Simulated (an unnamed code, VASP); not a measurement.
# Cross-check of TiC between VASP and the unnamed code, part 2 of 2

Wanted: the spread between two codes on one cell, functional and k mesh. The cell is taken from a series of runs on this material, whose earlier steps may have relaxed, scaled, displaced or heated it; both programs get it as it stands.

VASP 6.6.1 and the unnamed code.

So far: Set-up; VASP: zone-centre phonons, PBEsol.

**3. The unnamed code: zone-centre phonons, PBEsol**

Level of this step: the unnamed code beside VASP: Kohn-Sham DFT, plane waves, PBEsol (unnamed code).

The unnamed code runs on its default PAW (the set named soft_2) files.

The same cell, functional, mesh and smearing now go to the unnamed code, which takes its cutoff from its data sets.

input.yaml reads:

```yaml
crystal:
  lattice:
    - [0.0, 2.1466237941, 2.1466237941]
    - [2.1466237941, 0.0, 2.1466237941]
    - [2.1466237941, 2.1466237941, 0.0]
  atoms:
    - { symbol: Ti, position: [0.0, 0.0, 0.0] }
    - { symbol: C, position: [0.5, 0.5, 0.5] }
kpoints:
  mp_grid: { grid: [16, 16, 16] }
hamiltonian:
  xc: pbesol
scf:
  occupations: { method: methfessel_paxton, width: 0.2 }
output:
  eigenvalues: true
phonons:
  method: dfpt
  qmesh: [4, 4, 4]
  temperatures: { t_max: 1000, t_step: 50 }
  qpath:
    path:
      - [[0.0, 0.0, 0.0], [0.5, 0.0, 0.5], [0.625, 0.25, 0.625]]
      - [[0.375, 0.375, 0.75], [0.0, 0.0, 0.0], [0.5, 0.5, 0.5], [0.5, 0.25, 0.75], [0.5, 0.0, 0.5]]
    npoints: 10
```

The run is started by

```
dft run input.yaml --threads 8 --pin off --max-ram 30720MiB --backend cpu --events-out ev --progress --plain --runs-dir out
```

Numbers of over 12 decimals in the logs are rounded to 6 here.

Log:

```text
Engine: dft, aarch64-unknown-linux-gnu
Pseudopotentials: kind: paw
Pseudopotential: Ti, paw, valence charge 12, recommended cutoff 420 eV (normal), Ti.paw
Pseudopotential: C, paw, valence charge 4, recommended cutoff 420 eV (normal), C.paw
Functional definition: PBEsol
  exchange = pbesol_x
  correlation = pbesol_c
Crystal: 2 atoms, lattice volume = 19.783 Å³
Basis set: ecut = 420 eV, 387 PW (Γ), exchange–correlation on 48×48×48 points (8 copies of the dense FFT grid, shifted against one another)
Bands: 12, of which v1, the nominal top of the filled ones, is band 8 counted from 1 (7 counted from 0)
Symmetry: 48 space group operations
k-points: 145 of 4096
Non-local potential: Ti, projectors of the file, l = 0: 3, l = 1: 2, l = 2: 3, l = 3: 1
Non-local potential: C, projectors of the file, l = 0: 2, l = 1: 2, l = 2: 1
PAW form: soft (Blöchl's): semilocal exchange-correlation on the pseudo side does not see the compensation charge
PAW frozen core: Ti, regenerated for the run's functional, and the local potential with it (the file was generated under x = pbe(κ = 0.804, μ = 0.219515), c = pbe(β = 0.066725))
PAW frozen core: C, regenerated for the run's functional, and the local potential with it (the file was generated under x = pbe(κ = 0.804, μ = 0.219515), c = pbe(β = 0.066725))
PAW one-centre angular grid: Ti, 590 points (default); XC on 64 Gauss nodes
PAW one-centre angular grid: C, 110 points (default); XC on 64 Gauss nodes
Initial density: superposition of atomic densities (neutral atoms: chi_scale 0, normalization atom), corrected by the library's trained network
Initial wavefunctions: pseudopotential atomic-orbital guess
Functional: x = pbesol(κ = 0.804, μ = 0.123457), c = pbesol(β = 0.046)
SCF iter   1: F=—  HF=-2722.424954 eV  |F-HF|=—  |Δ(HF+E_count)|=         —  Δρ=1.05e-2  dr2=2.45e-2  ethr=1.77e-3  ⟨swp⟩=4.4  Hψ=8496  notcnv=0
preconditioner: auto → none  [metal: Δε(μ)=0.055 eV  Ē_g=8.024 eV  σ=0.200 eV  W_gap=0.23  n_scr=8 (ndim 8)  ℏωp=23.6 eV  f_vac=0.000  D(μ)=0.33/eV (n_scr^D=0)  sad-step TF]
SCF iter   2: F=—  HF=-2722.421309 eV  |F-HF|=—  |Δ(HF+E_count)|=   3.65e-3  S|Δr|=    0.00e0  Δρ=6.99e-3  dr2=1.20e-2  ethr=1.53e-4  ⟨swp⟩=1.0  Hψ=2900  notcnv=0
SCF iter   3: F=—  HF=-2722.418916 eV  |F-HF|=—  |Δ(HF+E_count)|=   2.39e-3  S|Δr|=    0.00e0  Δρ=6.36e-4  dr2=4.99e-5  ethr=7.50e-5  ⟨swp⟩=2.1  Hψ=2119  notcnv=0
SCF iter   4: F=—  HF=-2722.418899 eV  |F-HF|=—  |Δ(HF+E_count)|=   1.67e-5  S|Δr|=    0.00e0  Δρ=1.15e-4  dr2=1.12e-6  ethr=3.12e-7  ⟨swp⟩=2.9  Hψ=2915  notcnv=0
SCF iter   5: F=—  HF=-2722.418902 eV  |F-HF|=—  |Δ(HF+E_count)|=   3.34e-6  S|Δr|=    0.00e0  Δρ=6.05e-6  dr2=7.45e-9  ethr=6.99e-9  ⟨swp⟩=2.3  Hψ=2182  notcnv=0
SCF iter   6: F=—  HF=-2722.418902 eV  |F-HF|=—  |Δ(HF+E_count)|=   1.47e-9  S|Δr|=    0.00e0  Δρ=5.52e-7  dr2=3.05e-11  ethr=4.65e-11  ⟨swp⟩=2.0  Hψ=2312  notcnv=0
SCF iter   7: F=-2722.418902 eV  HF=-2722.418902 eV  |F-HF|=4.55e-13  |Δ(HF+E_count)|=  6.37e-12  S|Δr|=    0.00e0  Δρ=5.23e-8  dr2=2.18e-13  ethr=1.00e-12  ⟨swp⟩=4.8  Hψ=6039  notcnv=0
the search or the solves at the SCF's close seem to have found levels that the self-consistency loop had missed (the run counts 1). By its estimate they hold under 1e-12 electrons; where the run keeps them, the occupations were computed again with them
SCF 1 converged in 7 iterations: F = -2722.418902 eV  dr2 = 2.18e-13
  greatest PAW one-centre occupation: 0.999 electrons in one spin orbital (limit 2), on the Ti atom at site 0 (counted from 0), in its partial waves of l = 0
Initial density: read from a saved state, or passed on in memory by an earlier SCF of this step, an earlier step, the calling program or the single point that the run made first
iter 1 solved again at ethr=9.28e-10 eV; its pass at ethr=3.10e-3 eV (dr2=1.48e-7 eV) is discarded
SCF iter   1: F=—  HF=-2722.418902 eV  |F-HF|=—  |Δ(HF+E_count)|=         —  Δρ=6.74e-8  dr2=5.20e-13  ethr=9.28e-10  ⟨swp⟩=3.0  Hψ=13520  notcnv=0
preconditioner: auto → none  [metal: Δε(μ)=0.012 eV  Ē_g=8.060 eV  σ=0.200 eV  W_gap=0.05  n_scr=8 (ndim 8)  ℏωp=23.6 eV  f_vac=0.000  D(μ)=0.34/eV (n_scr^D=0)]
SCF iter   2: F=-2722.418902 eV  HF=-2722.418902 eV  |F-HF|=0.00e0  |Δ(HF+E_count)|=  5.08e-10  S|Δr|=    0.00e0  Δρ=2.71e-8  dr2=1.01e-13  ethr=1.00e-12  ⟨swp⟩=3.1  Hψ=4285  notcnv=0
SCF 2 converged in 2 iterations: F = -2722.418902 eV  dr2 = 1.01e-13
phonons: the bands overlap, so this run is a metal and interpolates without the dipole-dipole term. If the crystal is really an insulator or semiconductor, its LO-TO splitting is missing
NSCF: frozen V_eff on 145 k-points
NSCF: frozen V_eff on 349 k-points
DFPT response loops at q = (0, 0, 0) (fractional): preconditioner auto → Kerker (q_TF=auto, 2.633 Å⁻¹) (partly filled bands, converged f_vac=0.000); β = 1.00, the filter's whole step (`scf.mixing.beta` (0.50) is not read by the response loops under this deck's `scf.mixing.preconditioner`; to damp them name `kerker` or `kerker_dos`, under which they read `scf.mixing.beta`, and type it under 1.00, their step now; both keys bind the ground state too); Broyden in place of MSR1
NSCF: frozen V_eff on 4352 k-points
DFPT response loops at q = (0, 0, 0.25) (fractional): mixed as the last ones told, above
NSCF: frozen V_eff on 2196 k-points
DFPT response loops at q = (0, 0, -0.5) (fractional): mixed as the last ones told, above
NSCF: frozen V_eff on 2320 k-points
DFPT response loops at q = (0, 0.25, 0.25) (fractional): mixed as the last ones told, above
NSCF: frozen V_eff on 8192 k-points
DFPT response loops at q = (0, 0.25, -0.5) (fractional): mixed as the last ones told, above
NSCF: frozen V_eff on 4352 k-points
DFPT response loops at q = (0, 0.25, -0.25) (fractional): mixed as the last ones told, above
NSCF: frozen V_eff on 1242 k-points
DFPT response loops at q = (0, -0.5, -0.5) (fractional): mixed as the last ones told, above
NSCF: frozen V_eff on 2320 k-points
DFPT response loops at q = (0.25, -0.5, -0.25) (fractional): mixed as the last ones told, above
SCF converged after 7 iterations
Stability not checked: this state was not tested for a lower state beside it, because cold or Methfessel-Paxton smearing, or corrected tetrahedra, fill the levels in a way that the test cannot read (fill_not_monotonic; see scf.lower_state_search)
Free energy (F): -2722.418902 eV
Harris-Foulkes:  -2722.418902 eV  (|F-HF|=4.55e-13)
Internal energy: -2722.418491 eV  (E = F + TS)
E sigma→0 (E₀):  -2722.418800 eV
Entropy (-TS):   -0.000411 eV (-0.206 meV/atom)
Fermi energy:    15.032168 eV
Step filling:    the computed levels leave a gap of 0.0000 eV = 0.0 smearing widths at the electron count; against every level under it full and every level over it empty, smearing changes F+E_penalty+E_count by -0.610 meV and its σ→0 estimate by -0.507 meV
--- Per-component energies (eV) ---
  E_band       = -103.780095
  E_kinetic    = 363.230105
  E_local      = -759.552370  (includes V_loc(G=0)·N_el)
  E_nonlocal   = 33.357896
  E_hartree    = 309.155312
  E_xc         = -146.732577
  E_vxc        = -183.961679  (∫ρ·V_xc dr)
  E_paw        = -1116.379928  (= ΣΔE_a)
  E_vpaw       = -175.164820  (= ΣTr[D̂ρ^β])
  E_aug_tail   = 0.000138  (compensation charges beyond the density's cutoff)
  E_ewald      = -1405.657553
  E_core_change = 0.160485  (= ΣΔE_core)
  E_smearing   = -0.000411  (= −TS)
  E_closure    = 0.000000  (closes the sum)
  Σ components = -2722.418902   (vs F -2722.418902, Δ=0.00e0)
--- Band table (eV; the first three rows and the last of 145) ---
  k-point 0: bands = [... 4 lower, 2.5436, 15.7192, 15.7192, 15.7192, 16.7757, 16.7757, 16.7757, 16.8377]
  k-point 1: bands = [... 4 lower, 2.6362, 15.2695, 15.5233, 15.5233, 16.0967, 16.0967, 17.0201, 17.8487]
  k-point 2: bands = [... 4 lower, 2.9080, 14.3767, 14.7474, 14.7474, 16.1663, 16.1663, 17.3622, 18.9498]
  k-point 144: bands = [... 4 lower, 5.5106, 11.8277, 11.8277, 12.2712, 17.9300, 17.9300, 18.7173, 20.4503]
--- Phonons (Γ-DFPT): 2 representative perturbations + reference (Σ response iterations 6) ---
  ASR residual: 1.082e-5 → 0.000e0 eV/Å²; symmetrization residual: 2.078e-7 eV/Å²
  ASR residual per site (eV/Å²): 1.08e-5 4.98e-6
  Γ frequencies (cm⁻¹): 0.00 0.00 0.00 542.44 542.44 542.44
--- Phonons (arbitrary-q DFPT): 8 irreducible q on the 4×4×4 mesh ---
  q = [0.0000, 0.0000, 0.0000] (star 1, of the zone-centre solve; hermiticity 4.00e-8, symmetrization 2.60e-13): -0.00 0.00 0.00 542.44 542.44 542.44
  q = [0.0000, 0.0000, 0.2500] (star 8, 2 solved perturbations on 2176 of 4096 k-point pairs; hermiticity 6.83e-8, symmetrization 3.29e-13): 193.28 193.28 310.97 557.29 557.29 668.75
  q = [0.0000, 0.0000, -0.5000] (star 4, 2 solved perturbations on 1098 of 4096 k-point pairs; hermiticity 1.89e-14, symmetrization 1.47e-14): 270.18 270.18 460.76 584.78 584.78 732.18
  q = [0.0000, 0.2500, 0.2500] (star 6, 4 solved perturbations in 3616 linear systems a pass and spin channel, the states on 1160 of 4096 k-point pairs; hermiticity 1.83e-8, symmetrization 6.81e-14): 210.36 210.36 307.69 529.41 529.41 661.70
  q = [0.0000, 0.2500, -0.5000] (star 24, 4 solved perturbations in 12544 linear systems a pass and spin channel, the states on 4096 of 4096 k-point pairs; hermiticity 9.28e-8, symmetrization 7.88e-14): 287.44 312.55 396.40 560.86 609.47 668.23
  q = [0.0000, 0.2500, -0.2500] (star 12, 4 solved perturbations in 6672 linear systems a pass and spin channel, the states on 2176 of 4096 k-point pairs; hermiticity 7.01e-8, symmetrization 2.23e-13): 259.60 280.56 400.86 574.31 601.26 697.82
  q = [0.0000, -0.5000, -0.5000] (star 3, 4 solved perturbations in 1940 linear systems a pass and spin channel, the states on 621 of 4096 k-point pairs; hermiticity 9.93e-8, symmetrization 3.95e-14): 297.16 297.16 368.37 536.98 536.98 601.16
  q = [0.2500, -0.5000, -0.2500] (star 6, 4 solved perturbations in 3498 linear systems a pass and spin channel, the states on 1160 of 4096 k-point pairs; hermiticity 9.59e-8, symmetrization 2.19e-13): 336.85 336.85 358.13 588.78 588.78 656.14
  sum rule: each row above includes the acoustic sum rule's correction from the zone centre's row sums; it moved no ω² by more than (0.34 cm⁻¹)²
  mesh force constants: q→R imaginary residual 8.56e-19; ASR residual 1.082e-5 → 0.000e0 eV/Å²; symmetrization residual 1.776e-14 eV/Å²
  interpolated dispersion: 62 rows × 6 modes
  density of states and harmonic sums: on the 28×28×28 q-mesh, interpolated from the force constants of a 4×4×4 supercell (no non-analytic term)
  largest difference from the sums on the solved wave vectors: F 8.57e-3 eV, S 1.26e-5 and C_V 4.03e-6 eV/K
  zero-point energy: 0.169434 eV/cell   skipped modes (ω ≤ 0): 3   left out of the sums: 2.28e-5 of the cell's modes: C_V's classical limit lies that fraction below 3 k_B per atom; for a crystal, a wire or a layer, F and S can be off by more, and a phonons.interpolated_qmesh denser along its periods is the remedy for the sampling
```

The job ended after 2 min (8 threads of Arm Neoverse V1, shared host; peak memory 2.7 GiB).

In the SCF lines HF is the Harris–Foulkes energy and dr2 the Hartree energy of the density residual, in eV; the loop may stop once dr2 is under the threshold and the program's other checks hold. Hψ counts applications of the Hamiltonian.

**4. Comparison**

Known differences besides the potentials themselves: VASP's run holds the zone centre alone; the cutoff is 420 eV in the unnamed code and 600 eV in VASP; the unnamed code makes its cores anew for this functional, VASP keeps those of its PBE data sets. Total energies have different zeros and are not compared.

The two programs side by side:

```
                  quantity  unnamed  VASP  difference
optical mode 1 to 3 (cm⁻¹)   542.4  543.1     -0.12 %
```

Modes are paired by rising frequency, not by their patterns, so a pair may set unlike modes beside each other; they are those without the splitting of longitudinal modes.

**5. Outcome**

```
r.m.s. difference of the optical zone-centre modes, each program's sorted by frequency (zone-centre phonons, PBEsol) : 0.65 cm⁻¹
```

The r.m.s. difference of the optical zone-centre modes, each program's sorted by frequency is 0.65 cm⁻¹ (zone-centre phonons, PBEsol). How closely two codes agree says nothing of how well the functional describes the real material.

[Lines on the potential files, build, host, timing and source positions are cut from VASP's logs without a mark.]

[Logs are printed without paths, hosts, clocks, repeated set-up lines and the standing remarks that a program may print on its own settings, such as how far it seeks lower states.]

[Hosts, paths, dates, database ids (printed as entryN), source tags and the programs' standing remarks are cut or masked in the printed files.]

[VASP runs that did not converge can be left out without a line of their own.]
